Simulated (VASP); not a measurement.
# LaAg in VASP: further runs

LaAg is run at these levels: PBEsol; tasks: electric field gradients.

Program: VASP 6.6.1. These are calculated values, not measurements. Logs are shortened: lines on timing, memory, paths and dates and some standing lists are left out, and cuts for length are marked.

## (1) The cell of the first run

The structure is tetragonal, space group P4/mmm (No. 123). The conventional cell has a = 3.760 Å, b = 3.760 Å, c = 3.722 Å, α = 90.00°, β = 90.00°, γ = 90.00°. La (site symmetry 4/mmm) has 8 Ag at 3.25 Å and 6 La at 3.72 to 3.76 Å within 4.3 Å. Ag (site symmetry 4/mmm) has 8 La at 3.25 Å and 6 Ag at 3.72 to 3.76 Å within 4.3 Å.

## (2) Electric field gradients, PBEsol (zz strain of -1 %)

INCAR reads:

```
SYSTEM = LaAg
PREC = Accurate
ENCUT = 520
EDIFF = 1E-8
ISMEAR = -1
SIGMA = 0.08
LREAL = .False.
LASPH = .True.
NELM = 80
ALGO = Normal
ISIF = 2
LWAVE = .False.
LCHARG = .False.
GGA = PS
LEFG = .True.
NBANDS = 18
```

KPOINTS reads:

```
Automatic mesh
0
Gamma
  9 9 9
  0 0 0
```

POSCAR reads:

```
LaAg
1.0
    3.7600000000      0.0000000000      0.0000000000
    0.0000000000      3.7600000000      0.0000000000
    0.0000000000      0.0000000000      3.7224000000
La Ag
1 1
Direct
    0.5000000000      0.5000000000      0.5000000000
    0.0000000000      0.0000000000      0.0000000000
```

Potentials or basis: VASP PAW PBE potentials, release 64 (La, Ag).

The run is started by

```sh
cat potpaw_PBE.64/La/POTCAR potpaw_PBE.64/Ag/POTCAR > POTCAR
mpirun -np 1 vasp_std > vasp.out
```

OUTCAR:

```text
SYSTEM = LaAg
   PREC = Accurate
   ENCUT = 520
   EDIFF = 1E-8
   ISMEAR = -1
   LREAL = .False.
   LASPH = .True.
   NELM = 80
   ISIF = 2
   GGA = PS

 ion  position               nearest neighbor table
   1  0.500  0.500  0.500-   2 3.25   2 3.25   2 3.25   2 3.25   2 3.25   2 3.25   2 3.25   2 3.25

   2  0.000  0.000  0.000-   1 3.25   1 3.25   1 3.25   1 3.25   1 3.25   1 3.25   1 3.25   1 3.25

  LATTYP: Found a simple tetragonal cell.
 ALAT       =     3.7600000000
 C/A-ratio  =     0.9900000000

  Lattice vectors:

 A1 = (   3.7600000000,   0.0000000000,   0.0000000000)
 A2 = (   0.0000000000,   3.7600000000,   0.0000000000)
 A3 = (   0.0000000000,   0.0000000000,   3.7224000000)

Analysis of symmetry for initial positions (statically):
=====================================================================
 Subroutine PRICEL returns:
 Original cell was already a primitive cell.

 Routine SETGRP: Setting up the symmetry group for a
 simple tetragonal supercell.

 Subroutine GETGRP returns: Found 16 space group operations
 (whereof 16 operations were pure point group operations)
 out of a pool of 16 trial point group operations.

The static configuration has the point symmetry D_4h.

Analysis of symmetry for dynamics (positions and initial velocities):
=====================================================================
 Subroutine PRICEL returns:
 Original cell was already a primitive cell.

 Routine SETGRP: Setting up the symmetry group for a
 simple tetragonal supercell.

 Subroutine GETGRP returns: Found 16 space group operations
 (whereof 16 operations were pure point group operations)
 out of a pool of 16 trial point group operations.

The dynamic configuration has the point symmetry D_4h.

 Subroutine INISYM returns: Found 16 space group operations
 (whereof 16 operations are pure point group operations),
 and found     1 'primitive' translations

----------------------------------------------------------------------------------------

                                     Primitive cell

  volume of cell :      52.6258

  direct lattice vectors                    reciprocal lattice vectors
     3.760000000  0.000000000  0.000000000     0.265957447  0.000000000  0.000000000
     0.000000000  3.760000000  0.000000000     0.000000000  0.265957447  0.000000000
     0.000000000  0.000000000  3.722400000     0.000000000  0.000000000  0.268643886

  length of vectors
     3.760000000  3.760000000  3.722400000     0.265957447  0.265957447  0.268643886

  position of ions in fractional coordinates (direct lattice)
     0.500000000  0.500000000  0.500000000
     0.000000000  0.000000000  0.000000000

  ion indices of the primitive-cell ions
   primitive index   ion index
                 1           1
                 2           2

----------------------------------------------------------------------------------------

 KPOINTS: Automatic mesh

Automatic generation of k-mesh.
 Grid dimensions read from file:
 generate k-points for:    9    9    9

 Generating k-lattice:

  Cartesian coordinates                     Fractional coordinates (reciprocal lattice)
     0.029550827  0.000000000  0.000000000     0.111111111  0.000000000  0.000000000
     0.000000000  0.029550827  0.000000000     0.000000000  0.111111111  0.000000000
     0.000000000  0.000000000  0.029849321     0.000000000  0.000000000  0.111111111

  Length of vectors
     0.029550827  0.029550827  0.029849321

  Shift w.r.t. Gamma in fractional coordinates (k-lattice)
     0.000000000  0.000000000  0.000000000

 Subroutine IBZKPT returns following result:
 ===========================================

 Found     75 irreducible k-points:

 Following reciprocal coordinates:
            Coordinates               Weight
  0.000000  0.000000  0.000000      1.000000
  0.111111  0.000000  0.000000      4.000000
  0.222222  0.000000  0.000000      4.000000
  0.333333  0.000000  0.000000      4.000000
  0.444444  0.000000  0.000000      4.000000
  0.111111  0.111111  0.000000      4.000000
[... 16 lines left out ...]
  0.333333  0.111111  0.111111     16.000000
  0.444444  0.111111  0.111111     16.000000
 [... further k-points ...]
   k-points           NKPTS =     75   k-points in BZ     NKDIM =     75   number of bands    NBANDS=     18
   number of dos      NEDOS =    301   number of ions     NIONS =      2
   total plane-waves  NPLWV =  21952
   dimension x,y,z NGX =    28 NGY =   28 NGZ =   28
   dimension x,y,z NGXF=    56 NGYF=   56 NGZF=   56
   ions per type =               1   1
   NGX,Y,Z   is equivalent  to a cutoff of  12.38, 12.38, 12.51 a.u.
   NGXF,Y,Z  is equivalent  to a cutoff of  24.76, 24.76, 25.01 a.u.
 SYSTEM =  LaAg
   PREC   = accura    normal or accurate (medium, high low for compatibility)
   ISTART =      0    job   : 0-new  1-cont  2-samecut
   ICHARG =      2    charge: 1-file 2-atom 10-const
   ISPIN  =      1    spin polarized calculation?
   LNONCOLLINEAR =      F non collinear calculations
   LSORBIT =      F    spin-orbit coupling
   LASPH  =      T    aspherical Exc in radial PAW
   ENCUT  =  520.0 eV  38.22 Ry    6.18 a.u.   6.99  6.99  6.92*2*pi/ulx,y,z
   NELM   =     80;   NELMIN=  2; NELMDL= -5     # of ELM steps
   EDIFF  = 0.1E-07   stopping-criterion for ELM
   LREAL  =      F    real-space projection
   EDIFFG = 0.1E-06   stopping-criterion for IOM
   NSW    =      0    number of steps for IOM
   IBRION =     -1    ionic relax: 0-MD 1-quasi-New 2-CG
   NFREE  =      0    steps in history (QN), initial steepest desc. (CG)
   ISIF   =      2    stress and relaxation
   ISYM   =      2    0-nonsym 1-usesym 2-fastsym
   POTIM  = 0.5000    time-step for ionic-motion
   TEBEG  =    0.0;   TEEND  =   0.0 temperature during run
   PSTRESS=    0.0 pullay stress
   NELECT =      22.0000    total number of electrons
   NUPDOWN=      -1.0000    fix difference up-down
   EMIN   =  10.00;   EMAX   =-10.00  energy-range for DOS
   EFERMI =   0.00;   METHOD = LEGACY
   ISMEAR =    -1;   SIGMA  =   0.08  broadening in eV -4-tet -1-fermi 0-gaus
   EFERMI_NEDOS =   21; number of points for ismear=-14 and -15
   IALGO  =     38    algorithm
   IMIX   =      4    mixing-type and parameters
     AMIX     =   0.40;   BMIX     =  1.00
     AMIX_MAG =   1.60;   BMIX_MAG =  1.00
  volume/ion in A,a.u.               =      26.31       177.57
  Fermi-wavevector in a.u.,A,eV,Ry     =   1.224098  2.313210 20.387182  1.498416
  Thomas-Fermi vector in A             =   2.359185
   LORBIT       =      0    0 simple, 1 ext, 2 COOP (PROOUT), +10 PAW based schemes
   GGA     = PS    functional components
   LHFCALC =     F    Hartree Fock is set to
   AEXX    =    0.0000 exact exchange contribution
   IVDW    =     0    specifies the selected vdW correction
   LEPSILON=     F    determine dielectric tensor
   LRPA    =     F    only Hartree local field effects (RPA)
 non-spin polarized calculation
  energy-cutoff  :      520.00
  volume of cell :       52.63
 maximum number of plane-waves:      1431
 NGX is ok and might be reduce to    28
   NGX = 13   NGY = 13   NGZ = 13

 number of electron      21.9999987 magnetization

 Free energy of the ion-electron system (eV)
  ---------------------------------------------------
  ext. energy  EPLUGINS =         0.00000000
  ---------------------------------------------------
  free energy    TOTEN  =        -9.12927664 eV

  energy without entropy =       -9.09104875  energy(sigma->0) =       -9.11016269

 E-fermi :   8.3640     XC(G=0): -10.7017

 val. band max:        8.3460736736   @ k =   0.2222   0.2222   0.4444
 cond. band min:       8.3888926334   @ k =   0.4444   0.2222   0.2222
 fundamental gap:      0.0428189598
 Fermi energy:         8.3640239030

 k-point     1 :       0.0000    0.0000    0.0000
  band No.  band energies     occupation
      1     -24.6068      2.00000
      2      -7.9521      2.00000
      3      -7.9521      2.00000
      4      -7.9194      2.00000
      5       2.9983      2.00000
      6       3.0021      2.00000
[... 10 lines left out ...]
     17      10.1352      0.00000
     18      10.1494      0.00000

 k-point     2 :       0.1111    0.0000    0.0000
  band No.  band energies     occupation
      1     -24.5989      2.00000
      2      -8.0575      2.00000
      3      -7.9453      2.00000
      4      -7.9126      2.00000
      5       3.0295      2.00000
      6       3.0831      2.00000
[... 10 lines left out ...]
     17      10.1514      0.00000
     18      10.1670      0.00000

 k-point     3 :       0.2222    0.0000    0.0000
  band No.  band energies     occupation
      1     -24.5790      2.00000
      2      -8.3120      2.00000
      3      -7.9280      2.00000
      4      -7.8953      2.00000
      5       3.1025      2.00000
      6       3.2938      2.00000
[... 10 lines left out ...]
     17      10.1973      0.00000
     18      10.2134      0.00000

 k-point     4 :       0.3333    0.0000    0.0000
  band No.  band energies     occupation
      1     -24.5562      2.00000
      2      -8.5829      2.00000
      3      -7.9082      2.00000
      4      -7.8756      2.00000
      5       3.1894      2.00000
      6       3.5287      2.00000
[... 10 lines left out ...]
     17      10.2486      0.00000
     18      10.2646      0.00000

 k-point     5 :       0.4444    0.0000    0.0000
  band No.  band energies     occupation
      1     -24.5412      2.00000
      2      -8.7506      2.00000
      3      -7.8952      2.00000
      4      -7.8627      2.00000
      5       3.2486      2.00000
      6       3.6680      2.00000
[... 10 lines left out ...]
     17      10.2800      0.00000
     18      10.2962      0.00000

 k-point     6 :       0.1111    0.1111    0.0000
  band No.  band energies     occupation
      1     -24.5912      2.00000
      2      -8.0612      2.00000
      3      -8.0368      2.00000
      4      -7.9054      2.00000
      5       3.0798      2.00000
      6       3.1369      2.00000
[... 307 lines left out ...]
 k-point    21 :       0.1111    0.1111    0.1111
  band No.  band energies     occupation
      1     -24.5827      2.00000
      2      -8.0560      2.00000
      3      -8.0287      2.00000
      4      -8.0100      2.00000
      5       3.1574      2.00000
      6       3.1612      2.00000
[... 10 lines left out ...]
     17      10.2175      0.00000
     18      10.2195      0.00000

 k-point    22 :       0.2222    0.1111    0.1111
  band No.  band energies     occupation
      1     -24.5631      2.00000
      2      -8.2886      2.00000
      3      -8.0179      2.00000
      4      -7.9914      2.00000
      5       3.2103      2.00000
      6       3.3528      2.00000
[... 10 lines left out ...]
     17      10.2619      0.00000
     18      10.2692      0.00000

 k-point    23 :       0.3333    0.1111    0.1111
  band No.  band energies     occupation
      1     -24.5407      2.00000
      2      -8.5516      2.00000
      3      -7.9920      2.00000
      4      -7.9680      2.00000
      5       3.2689      2.00000
      6       3.4920      2.00000
[... 10 lines left out ...]
     17      10.2923      0.00000
     18      10.3027      0.00000

 k-point    24 :       0.4444    0.1111    0.1111
  band No.  band energies     occupation
      1     -24.5260      2.00000
      2      -8.7150      2.00000
      3      -7.9753      2.00000
      4      -7.9521      2.00000
      5       3.3083      2.00000
      6       3.4908      2.00000
[... 10 lines left out ...]
     17      10.2835      0.00000
     18      10.3234      0.00000

 [... further k-points ...]
[... 5 lines left out ...]
  --------------------------------------------------------------------------------------
  -------------------------------------------------------------------------------------
  Total        0.0479184      0.0479184      0.1108575      0.0000000      0.0000000      0.0000000
  in kB        1.4588614      1.4588614      3.3750239      0.0000000      0.0000000      0.0000000
  external PRESSURE =       2.0975822 kB  Pullay stress =       0.0000000 kB

 VOLUME and BASIS-vectors are now :
 -----------------------------------------------------------------------------
  energy-cutoff  :      520.00
  volume of cell :       52.63
      direct lattice vectors                 reciprocal lattice vectors
     3.760000000  0.000000000  0.000000000     0.265957447  0.000000000  0.000000000
     0.000000000  3.760000000  0.000000000     0.000000000  0.265957447  0.000000000
     0.000000000  0.000000000  3.722400000     0.000000000  0.000000000  0.268643886

 POSITION                                       TOTAL-FORCE (eV/Angst)
 -----------------------------------------------------------------------------------
      1.88000      1.88000      1.86120         0.000000      0.000000      0.000000
      0.00000      0.00000      0.00000         0.000000      0.000000      0.000000
 -----------------------------------------------------------------------------------
    total drift:                               -0.000000      0.000000      0.000000

  FREE ENERGIE OF THE ION-ELECTRON SYSTEM (eV)
  ---------------------------------------------------
  free  energy   TOTEN  =        -9.1292766385 eV

  energy  without entropy=       -9.0910487492  energy(sigma->0) =       -9.11016269

 Electric field gradients (V/A^2)
---------------------------------------------------------------------
 ion       V_xx      V_yy      V_zz      V_xy      V_xz      V_yz
---------------------------------------------------------------------
   1      -3.478    -3.478     6.955    -0.000    -0.000    -0.000
   2       0.381     0.381    -0.763    -0.000     0.000    -0.000
---------------------------------------------------------------------

 Electric field gradients after diagonalization (V/A^2)
 (convention: |V_zz| > |V_xx| > |V_yy|)
----------------------------------------------------------------------
 ion       V_xx      V_yy      V_zz     asymmetry (V_yy - V_xx)/ V_zz
----------------------------------------------------------------------
   1      -3.478    -3.478     6.955       0.000
   2       0.381     0.381    -0.763       0.000
----------------------------------------------------------------------

           NMR quadrupolar parameters

 Cq : quadrupolar parameter    Cq=e*Q*V_zz/h
 eta: asymmetry parameters     (V_yy - V_xx)/ V_zz
 Q  : nuclear electric quadrupole moment in mb (millibarn)
----------------------------------------------------------------------
 ion       Cq(MHz)       eta       Q (mb)
----------------------------------------------------------------------
   1       0.017       0.000       1.000
   2      -0.002       0.000       1.000
----------------------------------------------------------------------
```

Run time: 65 s. Hardware: 1 thread of Intel Xeon Platinum 8259CL at 2.50GHz (Skylake/Cascade Lake), shared host; peak memory 0.23 GiB.

Results:

```
Free energy                             : -9.1293 eV
Pressure                                : 0.2 GPa
Band gap on the k mesh                  : zero (bands 11 and 12 overlap by 2.17 eV)
Largest electric field gradient by atom : La +7.0; Ag -0.8 V/Å²
```

Stress tensor (GPa, compression positive):
```
0.15 0.00 0.00
0.00 0.15 0.00
0.00 0.00 0.34
```

Electric field gradients, principal values (V/Å²):
```
atom   least  middle  greatest (by size)
1 La  -3.478  -3.478               6.955
2 Ag   0.381   0.381              -0.763
```

Caveat: the cell differs from its parent crystal (zz strain of -1 %); without QUAD_EFG the Cq values of the log hold for a quadrupole moment of 1 mb, not for the nuclei; the PAW data sets were made with another functional, which shifts forces and pressure a little; spin-orbit coupling is left out, which moves the levels of the heavy elements.

(Part 1 of 4 ends here.)
